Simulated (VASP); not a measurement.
**Absorption of ZnO (zincite) from time-dependent hybrids**

Wanted: excitation energies of ZnO (zincite) by functional. The cell is of the wurtzite type, one of the forms listed for this formula. The start is a cell from a database of measured crystal structures.

Calculated with VASP 6.6.1; LDA; plane waves and PAW (Zn, O), in the first sound run; inputs show where later runs differ.

### 1. Set-up

Symmetry: P6_3mc, No. 186, hexagonal system. Conventional cell: a = 3.249 Å, b = 3.249 Å, c = 5.206 Å, α = 90.00°, β = 90.00°, γ = 120.00°. Nearest to Zn lie 4 O at 1.97 to 1.98 Å. Nearest to O lie 4 Zn at 1.97 to 1.98 Å. Farther neighbours and most contacts between anions are not listed.

As a file:

```xyz
4
Lattice="3.2493 0.0000 0.0000 -1.6247 2.8140 0.0000 0.0000 0.0000 5.2057" Properties=species:S:1:pos:R:3 pbc="T T T"
Zn    1.6247    0.9380    0.0000
Zn    0.0000    1.8760    2.6029
O     0.0000    1.8760    4.5759
O     1.6247    0.9380    1.9730
```

### 2. Ground state at LDA

The orbitals come from a self-consistent LDA run. EDIFF is tight for accurate orbitals, and a narrow smearing avoids fractional occupations.

INCAR

```
SYSTEM = ZnO
PREC = Accurate
ENCUT = 420
EDIFF = 1E-08
NELM = 100
ISMEAR = 0
SIGMA = 0.01
LREAL = .FALSE.
ALGO = Normal
GGA = CA
NBANDS = 24
LORBIT = 11
LWAVE = .TRUE.
LCHARG = .FALSE.
KPAR = 8
```

POSCAR

```
ZnO
1.0
    3.2493080000      0.0000000000      0.0000000000
   -1.6246540000      2.8139832727      0.0000000000
    0.0000000000      0.0000000000      5.2057090000
Zn O
2 2
Direct
    0.6666666667      0.3333333333      0.0000000000
    0.3333333333      0.6666666667      0.5000000000
    0.3333333333      0.6666666667      0.8790100000
    0.6666666667      0.3333333333      0.3790100000
```

KPOINTS

```
Automatic mesh
0
Gamma
6 6 4
0 0 0
```

The projector-augmented-wave data sets are Zn and O (PBE family, release 64).

On the command line:

```bash
$ mpirun -np 8 vasp_std
```

The runs that follow: empty bands, functional LDA; casida equation on LDA; random-phase approximation on LDA; orbitals for ground state at HSE06; ground state at HSE06; empty bands, functional HSE06; casida equation on HSE06; random-phase approximation on HSE06; summary. Settings of the main run: n valence 5, n conduction 5, direct gap used 0.7317, PAW datasets (Zn, O), PAW release PBE 64, 6×6×4 k-mesh, ENCUT 420 eV, ISMEAR 0, SIGMA 0.01 eV.

**Question.** What will these runs give for the casida equation on LDA and casida equation on HSE06?

Time-dependent HSE06 puts the lowest vertical singlet excitation at 2.455 eV, 0.04 eV below the direct gap of 2.499 eV; the states within 10 meV of it carry 55 % of the strength of the strongest such group among the lowest 40 states. The exchange-correlation kernel and the attraction move the centre of weight of eps2 xx over the computed range by -0.97 eV against the run in the random-phase approximation on HSE06. The LDA kernel binds nothing: its lowest excitation, 0.735 eV, sits at the direct gap of 0.732 eV.

```
Casida equation on LDA   : lowest vertical excitation 0.735 eV; direct gap 0.732 eV
RPA on LDA               : lowest vertical excitation 0.736 eV; direct gap 0.732 eV
Casida equation on HSE06 : lowest vertical excitation 2.455 eV; direct gap 2.499 eV
RPA on HSE06             : lowest vertical excitation 2.503 eV; direct gap 2.499 eV
```

For the hybrids, on a mesh this coarse most of the distance from the gap can come from the q = 0 term of the exact exchange, which falls with the number of k points, so it doesn't show which functional binds an exciton. These are vertical excitations; an indirect gap can lie lower. The spectra were run on one mesh, so the distance from the gap isn't shown to be converged; coarse meshes tend to overstate it. Direct gaps by functional: 0.732 eV at LDA and 2.499 eV at HSE06. Exact exchange widens them. Only the bands set by NBANDSO and NBANDSV form pairs, and any pair above OMEGAMAX = 25 eV is dropped, so the spectrum is that of this window; the window can cut degenerate bands, and the ratio of directions in the curves is that of the window, not of the crystal. The given cell is kept, although it stands at -9.0 GPa at LDA and ENCUT = 420 eV, which holds the mismatch of the given cell with this functional and any basis-set error. Not tabulated here, as repeats of values shown or as unfit to read for their mesh, reference level or band range: eps2 curves (empty bands); eps1 curves and static values (Casida equation, empty bands, random phases); line lists of runs without attraction (Casida equation, random phases); gaps (empty bands).

Wall times in the study that this comes from, which may hold more runs than are used here (VASP, ZnO, 4 atoms, k-mesh 6×6×4, cutoff 420 eV), all on 8 MPI ranks of AMD EPYC 9R45 (Zen 5), shared host:

| run | level | runs | wall time |
| --- | --- | --- | --- |
| SCF | LDA | 2 | 2.2 to 2.8 s each |
| empty bands | LDA | 1 | 7.4 s |
| ALGO = TDHF | LDA | 2 | 12 s each |
| SCF | HSE06 | 1 | 5.3 min |
| empty bands | HSE06 | 1 | 22 min |
| ALGO = TDHF | HSE06 | 2 | 13 to 17 s each |

Each time is that of one step. Some steps read the files of earlier runs, which need not all be listed here.

[Lines on the potential files, build, host, timing and source positions are cut from VASP's logs without a mark.]

[Logs are printed without paths, hosts, clocks, repeated set-up lines and the standing remarks that a program may print on its own settings, such as how far it seeks lower states.]

[Hosts, paths, dates, database ids (printed as entryN), source tags and the programs' standing remarks are cut or masked in the printed files.]

[Pressures printed for these runs are not shown converged in the cutoff: they can be off by several GPa and have the wrong sign.]

[In band tables of VASP the shares of atoms and orbitals are scaled to a sum of 1 inside the atoms' spheres.]
